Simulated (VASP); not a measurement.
# CrB15P16 (a cell with a defect) in VASP: single point with PBE

Aim: the single point of CrB15P16 (a cell with a defect) with PBE.

All numbers are computed with VASP 6.6.1; they aren't measurements. Logs are shortened: lines on timing, memory, paths and dates and some standing lists are left out, and cuts for length are marked.

## (1) The cell of the first run

The cell holds a defect, 32 atoms: a = 7.878 Å, b = 7.878 Å, c = 7.878 Å, α = 109.47°, β = 109.47°, γ = 109.47°.

## (2) Single point, PBE, collinear spin, ferromagnetic start

Contents of INCAR:

```
  PREC = Accurate
  ENCUT = 520
  EDIFF = 1E-6
  ISMEAR = 0
  SIGMA = 0.01
  LREAL = Auto
  LASPH = T
  NELM = 150
  ALGO = Normal
  ISIF = 2
  LWAVE = F
  LCHARG = F
  ISPIN = 2
  MAGMOM = 3 0 0 0 0 0 0 0 0 0 0 0 0 0 0 0 0 0 0 0 0 0 0 0 0 0 0 0 0 0 0 0
  LORBIT = 11
  LMAXMIX = 4
  GGA = PE
  NBANDS = 94
```

Contents of KPOINTS:

```
Automatic mesh
0
Gamma
  2 2 2
  0.5 0.5 0.5
```

Contents of POSCAR:

```
CrB15P16
1.0
   -4.5481927936      4.5481927936     -4.5481927936
    4.5481927936     -4.5481927936     -4.5481927936
   -4.5481927936     -4.5481927936      4.5481927936
Cr B P
1 15 16
Direct
    0.0000000000      0.2500000000      0.7500000000
    0.7457142905      0.2500000000      1.0032766835
    0.5000000000      0.2500000000      0.2500000000
    0.2532766835     -0.0042857095      0.7500000000
    0.2532766835      0.2500000000      0.4957142905
    1.0000000000      0.9957142905      1.0032766835
    0.7467233165     -0.0032766835      0.2424376069
    0.5000000000      0.7500000000      0.7500000000
    0.4924376069     -0.0032766835      0.4967233165
    0.2542857095      0.7575623931      1.0042857095
    0.0000000000      0.7500000000      0.2500000000
    0.7457142905      0.5032766835      0.7500000000
    0.7467233165      0.7424376069      0.4967233165
    0.5075623931      0.5042857095      1.0042857095
    0.2542857095      0.5042857095      0.2575623931
    0.0000000000      0.5032766835      0.4957142905
    0.0000000000      0.5248614807      0.7500000000
    0.7539153378      0.5023446805      0.0023446805
    0.4984293427      0.4960846622      0.2484293427
    0.2748614807      0.2500000000      0.7500000000
    0.2523446805      0.5023446805      0.5039153378
    0.0000000000      0.2500000000      0.0248614807
    0.7476553195      0.2500000000      0.2515706573
    0.5015706573     -0.0023446805      0.7500000000
    0.5015706573      0.2500000000      0.4976553195
    0.2523446805      0.0039153378      0.0023446805
    0.0000000000     -0.0023446805      0.2515706573
    0.7476553195      0.7515706573      0.7500000000
    0.7251385193     -0.0248614807      0.4751385193
    0.4984293427      0.7484293427     -0.0039153378
    0.2460846622      0.7484293427      0.2484293427
    0.0000000000      0.7515706573      0.4976553195
```

Potentials or basis: VASP PAW PBE potentials, release 64 (Cr_pv, B, P).

Command:

```console
> cat potpaw_PBE.64/Cr_pv/POTCAR potpaw_PBE.64/B/POTCAR potpaw_PBE.64/P/POTCAR > POTCAR
> mpirun -np 1 vasp_std > vasp.out
```

OUTCAR:

```text
PREC = Accurate
   ENCUT = 520
   EDIFF = 1E-6
   ISMEAR = 0
   LREAL = Auto
   LASPH = T
   NELM = 150
   ISIF = 2
   ISPIN = 2
   LORBIT = 11
   GGA = PE

 ion  position               nearest neighbor table
   1  0.000  0.250  0.750-  17 2.17  20 2.17  22 2.17  29 2.17
   2  0.746  0.250  0.003-  23 1.95  22 1.95  18 1.97  24 1.97
   3  0.500  0.250  0.250-  23 1.95  25 1.95  26 1.95  19 1.95
   4  0.253  0.996  0.750-  24 1.95  20 1.95  26 1.97  32 1.97
   5  0.253  0.250  0.496-  25 1.95  20 1.95  27 1.97  21 1.97
   6  0.000  0.996  0.003-  27 1.95  22 1.95  26 1.97  28 1.97
[... 24 lines left out ...]
  31  0.246  0.748  0.248-  11 1.95   9 1.95  10 1.97  15 1.97
  32  0.000  0.752  0.498-  11 1.95  16 1.95  13 1.97   4 1.97

  LATTYP: Found a body centered cubic cell.
 ALAT       =     9.0963855872

  Lattice vectors:

 A1 = (  -4.5481927936,   4.5481927936,  -4.5481927936)
 A2 = (   4.5481927936,  -4.5481927936,  -4.5481927936)
 A3 = (  -4.5481927936,  -4.5481927936,   4.5481927936)

Analysis of symmetry for initial positions (statically):
=====================================================================
 Subroutine PRICEL returns:
 Original cell was already a primitive cell.

 Routine SETGRP: Setting up the symmetry group for a
 body centered cubic supercell.

 Subroutine GETGRP returns: Found 24 space group operations
 (whereof  2 operations were pure point group operations)
 out of a pool of 48 trial point group operations.

The static configuration has the point symmetry C_1h.
 The point group associated with its full space group is T_d .

Analysis of symmetry for dynamics (positions and initial velocities):
=====================================================================
 Subroutine PRICEL returns:
 Original cell was already a primitive cell.

 Routine SETGRP: Setting up the symmetry group for a
 body centered cubic supercell.

 Subroutine GETGRP returns: Found 24 space group operations
 (whereof  2 operations were pure point group operations)
 out of a pool of 48 trial point group operations.

The dynamic configuration has the point symmetry C_1h.
 The point group associated with its full space group is T_d .

Analysis of structural, dynamic, and magnetic symmetry:
=====================================================================
 Subroutine PRICEL returns:
 Original cell was already a primitive cell.

 Routine SETGRP: Setting up the symmetry group for a
 body centered cubic supercell.

 Subroutine GETGRP returns: Found 24 space group operations
 (whereof  2 operations were pure point group operations)
 out of a pool of 48 trial point group operations.

The overall configuration has the point symmetry C_1h.
 The point group associated with its full space group is T_d .

 Subroutine INISYM returns: Found 24 space group operations
 (whereof  2 operations are pure point group operations),
 and found     1 'primitive' translations

----------------------------------------------------------------------------------------

                                     Primitive cell

  volume of cell :     376.3367

  direct lattice vectors                    reciprocal lattice vectors
    -4.548192794  4.548192794 -4.548192794    -0.109933774  0.000000000 -0.109933774
     4.548192794 -4.548192794 -4.548192794     0.000000000 -0.109933774 -0.109933774
    -4.548192794 -4.548192794  4.548192794    -0.109933774 -0.109933774  0.000000000

  length of vectors
     7.877701001  7.877701001  7.877701001     0.155469835  0.155469835  0.155469835

  position of ions in fractional coordinates (direct lattice)
     0.000000000  0.250000000  0.750000000
     0.745714290  0.250000000  0.003276683
     0.500000000  0.250000000  0.250000000
     0.253276683  0.995714290  0.750000000
     0.253276683  0.250000000  0.495714290
     0.000000000  0.995714290  0.003276683
[... 90 lines left out ...]
  0.250000  0.250000  0.250000      2.000000
 -0.250000  0.250000  0.250000      6.000000
   k-points           NKPTS =      2   k-points in BZ     NKDIM =      2   number of bands    NBANDS=     94
   number of dos      NEDOS =    301   number of ions     NIONS =     32
   total plane-waves  NPLWV = 216000
   dimension x,y,z NGX =    60 NGY =   60 NGZ =   60
   dimension x,y,z NGXF=   120 NGYF=  120 NGZF=  120
   ions per type =               1  15  16
   NGX,Y,Z   is equivalent  to a cutoff of  12.66, 12.66, 12.66 a.u.
   NGXF,Y,Z  is equivalent  to a cutoff of  25.32, 25.32, 25.32 a.u.
 SYSTEM =  unknown system
   PREC   = accura    normal or accurate (medium, high low for compatibility)
   ISTART =      0    job   : 0-new  1-cont  2-samecut
   ICHARG =      2    charge: 1-file 2-atom 10-const
   ISPIN  =      2    spin polarized calculation?
   LNONCOLLINEAR =      F non collinear calculations
   LSORBIT =      F    spin-orbit coupling
   LASPH  =      T    aspherical Exc in radial PAW
   ENCUT  =  520.0 eV  38.22 Ry    6.18 a.u.  14.65 14.65 14.65*2*pi/ulx,y,z
   NELM   =    150;   NELMIN=  2; NELMDL= -5     # of ELM steps
   EDIFF  = 0.1E-05   stopping-criterion for ELM
   LREAL  =      T    real-space projection
   EDIFFG = 0.1E-04   stopping-criterion for IOM
   NSW    =      0    number of steps for IOM
   IBRION =     -1    ionic relax: 0-MD 1-quasi-New 2-CG
   NFREE  =      0    steps in history (QN), initial steepest desc. (CG)
   ISIF   =      2    stress and relaxation
   ISYM   =      2    0-nonsym 1-usesym 2-fastsym
   POTIM  = 0.5000    time-step for ionic-motion
   TEBEG  =    0.0;   TEEND  =   0.0 temperature during run
   PSTRESS=    0.0 pullay stress
   NELECT =     137.0000    total number of electrons
   NUPDOWN=      -1.0000    fix difference up-down
   EMIN   =  10.00;   EMAX   =-10.00  energy-range for DOS
   EFERMI =   0.00;   METHOD = LEGACY
   ISMEAR =     0;   SIGMA  =   0.01  broadening in eV -4-tet -1-fermi 0-gaus
   EFERMI_NEDOS =   21; number of points for ismear=-14 and -15
   IALGO  =     38    algorithm
   IMIX   =      4    mixing-type and parameters
     AMIX     =   0.40;   BMIX     =  1.00
     AMIX_MAG =   1.60;   BMIX_MAG =  1.00
  volume/ion in A,a.u.               =      11.76        79.36
  Fermi-wavevector in a.u.,A,eV,Ry     =   1.168933  2.208962 18.591049  1.366404
  Thomas-Fermi vector in A             =   2.305412
   LORBIT       =     11    0 simple, 1 ext, 2 COOP (PROOUT), +10 PAW based schemes
   GGA     = PE    functional components
   LHFCALC =     F    Hartree Fock is set to
   AEXX    =    0.0000 exact exchange contribution
   IVDW    =     0    specifies the selected vdW correction
   LEPSILON=     F    determine dielectric tensor
   LRPA    =     F    only Hartree local field effects (RPA)
 spin polarized calculation
 Gauss-broadening in eV      SIGMA  =   0.01
  energy-cutoff  :      520.00
  volume of cell :      376.34
 maximum number of plane-waves:     10168
 NGX is ok and might be reduce to    60
   NGX = 29   NGY = 29   NGZ = 29

 number of electron     136.9999994 magnetization       0.9998296

 Free energy of the ion-electron system (eV)
  ---------------------------------------------------
  ext. energy  EPLUGINS =         0.00000000
  ---------------------------------------------------
  free energy    TOTEN  =      -205.97426669 eV

  energy without entropy =     -205.97233839  energy(sigma->0) =     -205.97330254

 E-fermi :   8.1873     XC(G=0): -10.9923

 val. band max:        8.1842965541   @ k =  -0.2500   0.2500   0.2500
 cond. band min:       8.4428770399   @ k =  -0.2500   0.2500   0.2500
 fundamental gap:      0.2585804857
 Fermi energy:         8.1873422693

 spin component 1

 k-point     1 :       0.2500    0.2500    0.2500
  band No.  band energies     occupation
      1     -34.8970      1.00000
      2     -34.8970      1.00000
      3     -34.8970      1.00000
      4      -6.8489      1.00000
      5      -6.8489      1.00000
      6      -6.8489      1.00000
[... 155 lines left out ...]
     79      11.0043      0.00000
     80      11.0772      0.00000
 Fermi energy:         8.1873422693

 spin component 2

 k-point     1 :       0.2500    0.2500    0.2500
  band No.  band energies     occupation
      1     -33.8889      1.00000
      2     -33.8889      1.00000
      3     -33.8889      1.00000
      4      -6.8528      1.00000
      5      -6.8528      1.00000
      6      -6.8528      1.00000
[... 155 lines left out ...]
     79      11.0123      0.00000
     80      11.1063      0.00000
 [bands above 80 left out]

------------------------ aborting loop because EDIFF is reached ----------------------------------------

  FORCE on cell =-STRESS in cart. coord.  units (eV):
  Direction    XX          YY          ZZ          XY          YZ          ZX
  --------------------------------------------------------------------------------------
  -------------------------------------------------------------------------------------
  Total       11.7079723     11.7079723     11.7079723      0.0000000      0.0000000      0.0000000
  in kB       49.8443205     49.8443205     49.8443205      0.0000000      0.0000000      0.0000000
  external PRESSURE =      49.8443205 kB  Pullay stress =       0.0000000 kB

 VOLUME and BASIS-vectors are now :
 -----------------------------------------------------------------------------
  energy-cutoff  :      520.00
  volume of cell :      376.34
      direct lattice vectors                 reciprocal lattice vectors
    -4.548192794  4.548192794 -4.548192794    -0.109933774  0.000000000 -0.109933774
     4.548192794 -4.548192794 -4.548192794     0.000000000 -0.109933774 -0.109933774
    -4.548192794 -4.548192794  4.548192794    -0.109933774 -0.109933774  0.000000000

 POSITION                                       TOTAL-FORCE (eV/Angst)
 -----------------------------------------------------------------------------------
     -2.27410     -4.54819      2.27410        -0.000000     -0.000000      0.000000
     -2.26951      2.23970     -4.51380        -0.020280      0.007330     -0.007330
     -2.27410      0.00000     -2.27410        -0.000000     -0.000000      0.000000
     -0.03440     -6.78789     -2.26951         0.007330     -0.007330     -0.020280
     -2.26951     -2.23970     -0.03440        -0.020280     -0.007330      0.007330
      4.51380     -4.54360     -4.51380         0.007330     -0.020280     -0.007330
[... 24 lines left out ...]
      1.15486     -3.41467     -3.39334        -0.005032      0.000051     -0.005032
      1.15486     -5.68172     -1.15486        -0.005032     -0.000051      0.005032
 -----------------------------------------------------------------------------------
    total drift:                               -0.000000     -0.000000     -0.000003

  FREE ENERGIE OF THE ION-ELECTRON SYSTEM (eV)
  ---------------------------------------------------
  free  energy   TOTEN  =      -205.9742666879 eV

  energy  without entropy=     -205.9723383926  energy(sigma->0) =     -205.97330254

 total charge

# of ion       s       p       d       tot
------------------------------------------
    1        0.437   6.315   4.544  11.297
    2        0.673   1.270   0.000   1.943
    3        0.674   1.303   0.000   1.978
    4        0.673   1.270   0.000   1.943
    5        0.673   1.270   0.000   1.943
    6        0.673   1.270   0.000   1.943
[... 24 lines left out ...]
   31        0.994   1.574   0.000   2.568
   32        0.994   1.574   0.000   2.568
--------------------------------------------------
tot         26.496  50.780   4.544  81.821

 magnetization (x)

# of ion       s       p       d       tot
------------------------------------------
    1        0.009  -0.003   1.043   1.049
    2        0.000   0.004   0.000   0.005
    3       -0.000   0.001   0.000   0.000
    4        0.000   0.004   0.000   0.005
    5        0.000   0.004   0.000   0.005
    6        0.000   0.004   0.000   0.005
[... 24 lines left out ...]
   31       -0.001  -0.001   0.000  -0.002
   32       -0.001  -0.001   0.000  -0.002
--------------------------------------------------
tot         -0.008  -0.046   1.043   0.988
```

Run time: 3.2 min. Hardware: 1 thread of Intel Xeon 6975P-C (Granite Rapids), shared host; peak memory 0.67 GiB.

Results:

* Free energy: -205.9743 eV
* Pressure: 5.0 GPa
* Largest force: 0.023 eV/Å
* Band gap on the k mesh: zero (filled and empty bands overlap)
* Net moment: 1.00 μB per cell
* Site moments: Cr +1.05; B +0.01, +0.00 (each value once); P -0.02, -0.00 (each value once) μB
* Valence electrons inside the program's atomic spheres: Cr 11.30; B 1.94, 1.98 (each value once); P 2.62, 2.57 (each value once)

Forces in eV/Å, atoms in the order of the input:
```
Cr   0.000  0.000  0.000
B   -0.020  0.007 -0.007
B    0.000  0.000  0.000
B    0.007 -0.007 -0.020
B   -0.020 -0.007  0.007
B    0.007 -0.020 -0.007
B   -0.007 -0.007  0.020
B    0.000  0.000  0.000
B   -0.007  0.020 -0.007
B    0.020  0.007  0.007
B    0.000  0.000  0.000
B   -0.007  0.007 -0.020
B    0.020 -0.007 -0.007
B    0.007  0.020  0.007
B    0.007  0.007  0.020
B   -0.007 -0.020  0.007
P    0.011 -0.011 -0.011
P    0.005  0.000  0.005
P    0.000 -0.005 -0.005
P   -0.011  0.011 -0.011
P    0.005  0.005  0.000
P   -0.011 -0.011  0.011
P    0.000  0.005 -0.005
P    0.005 -0.005  0.000
P    0.000 -0.005  0.005
P    0.000  0.005  0.005
P    0.005  0.000 -0.005
P   -0.005  0.005  0.000
P    0.011  0.011  0.011
P   -0.005 -0.005  0.000
P   -0.005  0.000 -0.005
P   -0.005  0.000  0.005
```

Caveat: the k points lie up to 0.49 Å⁻¹ apart.

The gap in the log of VASP goes by the Fermi energy; the results here count the filled bands.